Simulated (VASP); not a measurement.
# SrCa (P-6m2) in VASP: a series of runs

Aim: see how the results for SrCa move with the level of theory and the settings. Levels: LDA, BLYP, PBEsol. Tasks: single point.

Everything below comes from runs of VASP 6.6.1. Logs are shortened: lines on timing, memory, paths and dates and some standing lists are left out, and cuts for length are marked.

### Step 1. Starting point

It takes space group P-6m2 (No. 187, hexagonal). Conventional cell: a = 4.128 Å, b = 4.128 Å, c = 6.789 Å, α = 90.00°, β = 90.00°, γ = 120.00°. Sr (site symmetry -6m2) is surrounded by 6 Sr at 4.13 Å and 6 Ca at 4.15 Å. Ca (site symmetry -6m2) is surrounded by 6 Ca at 4.13 Å and 6 Sr at 4.15 Å.

The cell comes from a database or a generator and needn't be the stable form of this composition.

### Step 2. Single point, LDA

INCAR

```
PREC = Accurate
ENCUT = 520
EDIFF = 1E-6
ISMEAR = -1
SIGMA = 0.15
LREAL = F
LASPH = T
NELM = 100
ALGO = Normal
ISIF = 2
LWAVE = F
LCHARG = T
GGA = CA
LELF = T
LVHAR = T
NBANDS = 17
```

KPOINTS

```
regular mesh
0
Gamma
  8 8 5
```

POSCAR

```
SrCa
1.0
    4.1283377400      0.0000000000      0.0000000000
   -2.0641688700      3.5752453600      0.0000000000
    0.0000000000      0.0000000000      6.7887450800
Sr Ca
1 1
Direct
    0.6666666696      0.3333333296      0.5000000000
    0.0000000000      0.0000000000      0.0000000000
```

Potentials or basis: VASP PAW LDA potentials, release 64 (Sr_sv, Ca_sv).

Run with:

```console
cat potpaw_LDA.64/Sr_sv/POTCAR potpaw_LDA.64/Ca_sv/POTCAR > POTCAR
mpirun -np 1 vasp_std > vasp.out
```

OUTCAR:

```text
PREC = Accurate
   ENCUT = 520
   EDIFF = 1E-6
   ISMEAR = -1
   LREAL = F
   LASPH = T
   NELM = 100
   ISIF = 2
   GGA = CA

 ion  position               nearest neighbor table
   1  0.667  0.333  0.500-   2 4.15   2 4.15   2 4.15   2 4.15   2 4.15   2 4.15
   2  0.000  0.000  0.000-   1 4.15   1 4.15   1 4.15   1 4.15   1 4.15   1 4.15

  LATTYP: Found a hexagonal cell.
 ALAT       =     4.1283377400
 C/A-ratio  =     1.6444257974

  Lattice vectors:

 A1 = (   4.1283377400,   0.0000000000,   0.0000000000)
 A2 = (  -2.0641688700,   3.5752453600,   0.0000000000)
 A3 = (   0.0000000000,   0.0000000000,   6.7887450800)

Analysis of symmetry for initial positions (statically):
=====================================================================
 Subroutine PRICEL returns:
 Original cell was already a primitive cell.

 Routine SETGRP: Setting up the symmetry group for a
 hexagonal supercell.

 Subroutine GETGRP returns: Found 12 space group operations
 (whereof 12 operations were pure point group operations)
 out of a pool of 24 trial point group operations.

The static configuration has the point symmetry D_3h.

Analysis of symmetry for dynamics (positions and initial velocities):
=====================================================================
 Subroutine PRICEL returns:
 Original cell was already a primitive cell.

 Routine SETGRP: Setting up the symmetry group for a
 hexagonal supercell.

 Subroutine GETGRP returns: Found 12 space group operations
 (whereof 12 operations were pure point group operations)
 out of a pool of 24 trial point group operations.

The dynamic configuration has the point symmetry D_3h.

 Subroutine INISYM returns: Found 12 space group operations
 (whereof 12 operations are pure point group operations),
 and found     1 'primitive' translations

----------------------------------------------------------------------------------------

                                     Primitive cell

  volume of cell :     100.2007

  direct lattice vectors                    reciprocal lattice vectors
     4.128337740  0.000000000  0.000000000     0.242228244  0.139850542  0.000000000
    -2.064168870  3.575245360  0.000000000     0.000000000  0.279701083  0.000000000
     0.000000000  0.000000000  6.788745080     0.000000000  0.000000000  0.147302629

  length of vectors
     4.128337740  4.128337742  6.788745080     0.279701083  0.279701083  0.147302629

  position of ions in fractional coordinates (direct lattice)
     0.666666670  0.333333330  0.500000000
     0.000000000  0.000000000  0.000000000

  ion indices of the primitive-cell ions
   primitive index   ion index
                 1           1
                 2           2

----------------------------------------------------------------------------------------

 KPOINTS: regular mesh

Automatic generation of k-mesh.
 Grid dimensions read from file:
 generate k-points for:    8    8    5

 Generating k-lattice:

  Cartesian coordinates                     Fractional coordinates (reciprocal lattice)
     0.030278530  0.017481318  0.000000000     0.125000000  0.000000000  0.000000000
     0.000000000  0.034962635  0.000000000     0.000000000  0.125000000  0.000000000
     0.000000000  0.000000000  0.029460526     0.000000000  0.000000000  0.200000000

  Length of vectors
     0.034962635  0.034962635  0.029460526

  Shift w.r.t. Gamma in fractional coordinates (k-lattice)
     0.000000000  0.000000000  0.000000000

 Subroutine IBZKPT returns following result:
 ===========================================

 Found     30 irreducible k-points:

 Following reciprocal coordinates:
            Coordinates               Weight
  0.000000  0.000000  0.000000      1.000000
  0.125000 -0.000000  0.000000      6.000000
  0.250000 -0.000000  0.000000      6.000000
  0.375000 -0.000000  0.000000      6.000000
  0.500000 -0.000000  0.000000      3.000000
  0.125000  0.125000  0.000000      6.000000
[... 16 lines left out ...]
  0.250000 -0.000000  0.400000     12.000000
  0.375000 -0.000000  0.400000     12.000000
 [... further k-points ...]
   k-points           NKPTS =     30   k-points in BZ     NKDIM =     30   number of bands    NBANDS=     17
   number of dos      NEDOS =    301   number of ions     NIONS =      2
   total plane-waves  NPLWV =  51200
   dimension x,y,z NGX =    32 NGY =   32 NGZ =   50
   dimension x,y,z NGXF=    64 NGYF=   64 NGZF=  100
   ions per type =               1   1
   NGX,Y,Z   is equivalent  to a cutoff of  12.89, 12.89, 12.24 a.u.
   NGXF,Y,Z  is equivalent  to a cutoff of  25.77, 25.77, 24.49 a.u.
 SYSTEM =  unknown system
   PREC   = accura    normal or accurate (medium, high low for compatibility)
   ISTART =      0    job   : 0-new  1-cont  2-samecut
   ICHARG =      2    charge: 1-file 2-atom 10-const
   ISPIN  =      1    spin polarized calculation?
   LNONCOLLINEAR =      F non collinear calculations
   LSORBIT =      F    spin-orbit coupling
   LASPH  =      T    aspherical Exc in radial PAW
   ENCUT  =  520.0 eV  38.22 Ry    6.18 a.u.   7.68  7.68 12.62*2*pi/ulx,y,z
   NELM   =    100;   NELMIN=  2; NELMDL= -5     # of ELM steps
   EDIFF  = 0.1E-05   stopping-criterion for ELM
   LREAL  =      F    real-space projection
   EDIFFG = 0.1E-04   stopping-criterion for IOM
   NSW    =      0    number of steps for IOM
   IBRION =     -1    ionic relax: 0-MD 1-quasi-New 2-CG
   NFREE  =      0    steps in history (QN), initial steepest desc. (CG)
   ISIF   =      2    stress and relaxation
   ISYM   =      2    0-nonsym 1-usesym 2-fastsym
   POTIM  = 0.5000    time-step for ionic-motion
   TEBEG  =    0.0;   TEEND  =   0.0 temperature during run
   PSTRESS=    0.0 pullay stress
   NELECT =      20.0000    total number of electrons
   NUPDOWN=      -1.0000    fix difference up-down
   EMIN   =  10.00;   EMAX   =-10.00  energy-range for DOS
   EFERMI =   0.00;   METHOD = LEGACY
   ISMEAR =    -1;   SIGMA  =   0.15  broadening in eV -4-tet -1-fermi 0-gaus
   EFERMI_NEDOS =   21; number of points for ismear=-14 and -15
   IALGO  =     38    algorithm
   IMIX   =      4    mixing-type and parameters
     AMIX     =   0.40;   BMIX     =  1.00
     AMIX_MAG =   1.60;   BMIX_MAG =  1.00
  volume/ion in A,a.u.               =      50.10       338.09
  Fermi-wavevector in a.u.,A,eV,Ry     =   0.956742  1.807979 12.454153  0.915354
  Thomas-Fermi vector in A             =   2.085697
   LORBIT       =      0    0 simple, 1 ext, 2 COOP (PROOUT), +10 PAW based schemes
   GGA     = CA    functional components
   LHFCALC =     F    Hartree Fock is set to
   AEXX    =    0.0000 exact exchange contribution
   IVDW    =     0    specifies the selected vdW correction
   LEPSILON=     F    determine dielectric tensor
   LRPA    =     F    only Hartree local field effects (RPA)
 non-spin polarized calculation
  energy-cutoff  :      520.00
  volume of cell :      100.20
 maximum number of plane-waves:      2743
 NGX is ok and might be reduce to    32
   NGX = 15   NGY = 15   NGZ = 25

 number of electron      19.9999999 magnetization

 Free energy of the ion-electron system (eV)
  ---------------------------------------------------
  ext. energy  EPLUGINS =         0.00000000
  ---------------------------------------------------
  free energy    TOTEN  =        -4.06576860 eV

  energy without entropy =       -3.86378205  energy(sigma->0) =       -3.96477533

 E-fermi :   1.4226     XC(G=0):  -7.6401

 val. band max:        1.3401042601   @ k =   0.3750   0.2500   0.4000
 cond. band min:       1.4376221881   @ k =   0.1250  -0.0000   0.0000
 fundamental gap:      0.0975179281
 Fermi energy:         1.4226232882

 k-point     1 :       0.0000    0.0000    0.0000
  band No.  band energies     occupation
      1     -40.4252      2.00000
      2     -34.8226      2.00000
      3     -21.7026      2.00000
      4     -21.6612      2.00000
      5     -21.6612      2.00000
      6     -16.9104      2.00000
[... 9 lines left out ...]
     16       4.0665      0.00000
     17       4.1774      0.00000

 k-point     2 :       0.1250   -0.0000    0.0000
  band No.  band energies     occupation
      1     -40.4245      2.00000
      2     -34.8203      2.00000
      3     -21.7013      2.00000
      4     -21.6699      2.00000
      5     -21.6633      2.00000
      6     -16.9060      2.00000
[... 9 lines left out ...]
     16       3.9707      0.00000
     17       4.0540      0.00000

 k-point     3 :       0.2500   -0.0000    0.0000
  band No.  band energies     occupation
      1     -40.4230      2.00000
      2     -34.8149      2.00000
      3     -21.6984      2.00000
      4     -21.6909      2.00000
      5     -21.6685      2.00000
      6     -16.9224      2.00000
[... 9 lines left out ...]
     16       4.0822      0.00000
     17       4.2147      0.00000

 k-point     4 :       0.3750   -0.0000    0.0000
  band No.  band energies     occupation
      1     -40.4214      2.00000
      2     -34.8095      2.00000
      3     -21.7118      2.00000
      4     -21.6954      2.00000
      5     -21.6737      2.00000
      6     -16.9978      2.00000
[... 9 lines left out ...]
     16       4.6282      0.00000
     17       4.7355      0.00000
[... 343 lines left out ...]
      1     -40.4245      2.00000
      2     -34.8203      2.00000
      3     -21.7009      2.00000
      4     -21.6699      2.00000
      5     -21.6633      2.00000
      6     -16.9079      2.00000
[... 9 lines left out ...]
     16       3.8216      0.00000
     17       4.6974      0.00000

 k-point    23 :       0.2500   -0.0000    0.4000
  band No.  band energies     occupation
      1     -40.4230      2.00000
      2     -34.8150      2.00000
      3     -21.6982      2.00000
      4     -21.6910      2.00000
      5     -21.6685      2.00000
      6     -16.9221      2.00000
[... 9 lines left out ...]
     16       4.0025      0.00000
     17       4.7561      0.00000

 k-point    24 :       0.3750   -0.0000    0.4000
  band No.  band energies     occupation
      1     -40.4214      2.00000
      2     -34.8095      2.00000
      3     -21.7120      2.00000
      4     -21.6955      2.00000
      5     -21.6737      2.00000
      6     -16.9973      2.00000
[... 9 lines left out ...]
     16       4.4132      0.00000
     17       4.9640      0.00000

 [... further k-points ...]
[... 5 lines left out ...]
  --------------------------------------------------------------------------------------
  -------------------------------------------------------------------------------------
  Total       -1.0537656     -1.0537656     -1.2487994      0.0000000      0.0000000     -0.0000000
  in kB      -16.8493835    -16.8493836    -19.9679137      0.0000000      0.0000000     -0.0000000
  external PRESSURE =     -17.8888936 kB  Pullay stress =       0.0000000 kB

 VOLUME and BASIS-vectors are now :
 -----------------------------------------------------------------------------
  energy-cutoff  :      520.00
  volume of cell :      100.20
      direct lattice vectors                 reciprocal lattice vectors
     4.128337740  0.000000000  0.000000000     0.242228244  0.139850542  0.000000000
    -2.064168870  3.575245360  0.000000000     0.000000000  0.279701083  0.000000000
     0.000000000  0.000000000  6.788745080     0.000000000  0.000000000  0.147302629

 POSITION                                       TOTAL-FORCE (eV/Angst)
 -----------------------------------------------------------------------------------
      2.06417      1.19175      3.39437         0.000000     -0.000000      0.000000
      0.00000      0.00000      0.00000        -0.000000      0.000000      0.000000
 -----------------------------------------------------------------------------------
    total drift:                               -0.000015      0.000010     -0.000000

  FREE ENERGIE OF THE ION-ELECTRON SYSTEM (eV)
  ---------------------------------------------------
  free  energy   TOTEN  =        -4.0657685984 eV

  energy  without entropy=       -3.8637820534  energy(sigma->0) =       -3.96477533
```

It took 31 s on 1 thread of Intel Xeon Platinum 8259CL at 2.50GHz (Skylake/Cascade Lake), shared host; peak memory 0.21 GiB.

Results:

```
Free energy            : -4.0658 eV
Pressure               : -1.8 GPa
Band gap on the k mesh : none (metal or under the smearing width)
```

### Step 3. Single point, BLYP

INCAR

```
  PREC = Accurate
  ENCUT = 520
  EDIFF = 1E-7
  ISMEAR = -1
  SIGMA = 0.15
  LREAL = F
  LASPH = T
  NELM = 100
  ALGO = Normal
  ISIF = 2
  LWAVE = F
  LCHARG = T
  GGA = B5
  ALDAX = 1.0
  AGGAX = 1.0
  AGGAC = 1.0
  ALDAC = 0.0
  LELF = T
  LVHAR = T
  NBANDS = 17
```

KPOINTS is that of step 2.

POSCAR is that of step 2.

Potentials or basis: VASP PAW PBE potentials, release 64 (Sr_sv, Ca_sv).

Run with:

```console
cat potpaw_PBE.64/Sr_sv/POTCAR potpaw_PBE.64/Ca_sv/POTCAR > POTCAR
mpirun -np 1 vasp_std > vasp.out
```

Run time: 52 s. Hardware: 1 thread of Intel Xeon Platinum 8259CL at 2.50GHz (Skylake/Cascade Lake), shared host; peak memory 0.25 GiB.

The run converged. Its results:

* Free energy: -2.2225 eV
* Pressure: -0.1 GPa
* Band gap on the k mesh: none (metal or under the smearing width)

Stress tensor (GPa, compression positive):
```
 0.01  0.00  0.00
 0.00  0.01  0.00
 0.00  0.00 -0.34
```

Levels at points of the mesh, in eV from the Fermi level:
```csv
k point,band 6,band 7,band 8,band 9,band 10,band 11,band 12,band 13,band 14,band 15
"(0.00, 0.00, 0.00)",-18.56,-18.46,-18.46,-3.69,-1.08,0.06,2.01,2.01,2.03,2.56
"(0.50, 0.00, 0.00)",-18.67,-18.53,-18.51,-1.08,-0.48,0.15,0.30,1.30,1.81,1.99
```

Caveat: the PAW data sets were made with another functional, which shifts forces and pressure a little.

### Step 4. Single point, PBEsol

INCAR

```
ALGO     = Normal         # electronic algorithm
EDIFF    = 1E-6           # SCF threshold, eV
ENCUT    = 520            # plane-wave cutoff, eV
GGA      = PS             # functional
ISIF     = 2              # what is computed and relaxed
ISMEAR   = -1             # smearing method
LASPH    = True           # aspherical terms in the spheres
LCHARG   = False          # write CHGCAR
LREAL    = False          # projectors in reciprocal space
LWAVE    = False          # write WAVECAR
NBANDS   = 17             # bands
NELM     = 80             # most SCF steps
PREC     = Accurate       # precision mode
SIGMA    = 0.15           # smearing width, eV
```

KPOINTS

```
k-points
0
Gamma
  8 8 5
```

POSCAR is that of step 3.

Run with:

```console
cat potpaw_PBE.64/Sr_sv/POTCAR potpaw_PBE.64/Ca_sv/POTCAR > POTCAR
mpirun -np 1 vasp_std > vasp.out
```

Run time: 28 s. Hardware: 1 thread of Intel Xeon Platinum 8259CL at 2.50GHz (Skylake/Cascade Lake), shared host; peak memory 0.24 GiB.

It converged, with:

```yaml
Free_energy: -3.9973 eV
Pressure: -1.0 GPa
Band_gap_on_the_k_mesh: none (metal or under the smearing width)
```

Stress tensor (GPa, compression positive):
```
-0.87  0.00  0.00
 0.00 -0.87  0.00
 0.00  0.00 -1.17
```

Levels at points of the mesh, in eV from the Fermi level:
```
           k point  band 8  band 9  band 10  band 11  band 12  band 13
(0.00, 0.00, 0.00)  -18.24   -3.74    -1.06    -0.04     2.20     2.20
(0.50, 0.00, 0.00)  -18.29   -1.08    -0.53     0.18     0.35     1.35
```

Caveat: the PAW data sets were made with another functional, which shifts forces and pressure a little.

### Step 5. Overview

| level | potentials or basis | gap on the mesh (eV) | pressure (GPa) |
| --- | --- | --- | --- |
| LDA | VASP PAW LDA potentials, release 64 (Sr_sv, Ca_sv) | none | -1.8 |
| BLYP | VASP PAW PBE potentials, release 64 (Sr_sv, Ca_sv) | none | -0.1 |
| PBEsol | VASP PAW PBE potentials, release 64 (Sr_sv, Ca_sv) | none | -1.0 |

Alike in all rows: task single point; no spin polarisation; cell as given; k mesh 8 × 8 × 5; cutoff (eV) 520; smearing fermi-dirac 0.15 eV.

Caveats: the PAW data sets were made with another functional, which shifts forces and pressure a little (some runs).

Absolute energies hang on the potentials; compare differences alone.
